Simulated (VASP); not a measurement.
Wanted: the native input for a VASP 6.6.1 run.

| Quantity | Value |
| --- | --- |
| Task | single point |
| Functional | LDA |
| Potentials or basis | VASP PAW LDA potentials, release 64 (Sr_sv, F, Cl) |
| Cutoff | 520 eV |
| k mesh | 2 × 2 × 2 |
| Occupations | gaussian, width 0.1 eV |
| Spin | no spin polarisation |
| Dipole correction | no |
| Further INCAR settings | LREAL = Auto; ALGO = Fast; EDIFF = 1e-06; NBANDS = 110 |

The structure of Sr8Cl7F8 (a cell with a defect) lies in POSCAR:

```
Sr8Cl7F8
1.0
    8.2561700200      0.0000000000      0.0000000000
    0.0000000000      8.2561700200      0.0000000000
    0.0000000000      0.0000000000      6.9615847900
Sr F Cl
8 8 7
Direct
    0.1228874887      0.1228877309      0.1953967438
    0.3749739882      0.3750316421      0.8121662194
    0.1229187381      0.6271245611      0.1953865450
    0.3750024518      0.8750454487      0.8010183267
    0.6271112377      0.1228866408      0.1953398603
    0.8749750771      0.3750349124      0.8010104262
    0.6271350987      0.6271561738      0.1953586778
    0.8750596200      0.8749655085      0.8000979903
    0.3749930043      0.1233337004      0.0029175828
    0.1232103987      0.3750196511      0.0027727882
    0.3749779853      0.6267790013      0.0028844007
    0.1243497890      0.8750213456     -0.0026300046
    0.8750322465      0.1243415527     -0.0026643359
    0.6267318851      0.3750241326      0.0029053729
    0.8750521104      0.6256712238     -0.0027591419
    0.6256726772      0.8750201343     -0.0027814069
    0.1269415476      0.1268778377      0.6454040474
    0.1270367492      0.6231210098      0.6454017491
    0.3751566395      0.8750347900      0.3525273446
    0.6230579055      0.1270541907      0.6454781685
    0.8750155317      0.3750708855      0.3524704610
    0.6229928632      0.6229788131      0.6454715608
    0.8749816177      0.8749411631      0.3536947512
```

One way to write it, as run:

INCAR

```
PREC     = Accurate       # precision mode
ENCUT    = 520            # plane-wave cutoff, eV
EDIFF    = 1E-6           # SCF threshold, eV
ISMEAR   = 0              # smearing method
SIGMA    = 0.1            # smearing width, eV
LREAL    = Auto         
LASPH    = T              # aspherical terms in the spheres
NELM     = 100            # most SCF steps
ALGO     = Fast           # electronic algorithm
ISIF     = 2              # what is computed and relaxed
LWAVE    = F              # write WAVECAR
LCHARG   = T              # write CHGCAR
LELF     = T              # ELF
LVHAR    = T            
NBANDS   = 110            # bands
```

KPOINTS

```
regular mesh
0
Gamma
  2 2 2
```

Potentials or basis: VASP PAW LDA potentials, release 64 (Sr_sv, F, Cl).

The run is started by

```bash
$ cat potpaw_LDA.64/Sr_sv/POTCAR potpaw_LDA.64/F/POTCAR potpaw_LDA.64/Cl/POTCAR > POTCAR
$ mpirun -np 1 vasp_std > vasp.out
```

It gave:

* Pressure: -3.5 GPa
* Largest force: 0.060 eV/Å
* Band gap on the k mesh: none (metal or under the smearing width)

Caveat: the k mesh is coarse (spacing up to 0.45 Å⁻¹), so the values aren't converged; an odd number of electrons without spin polarisation forces a metal; a magnetic or distorted state may lie lower.

Run time: 11 min on 1 thread of Intel(R) Xeon(R) 6975P-C (Granite Rapids), with other jobs on the host, peak memory 0.52 GiB.
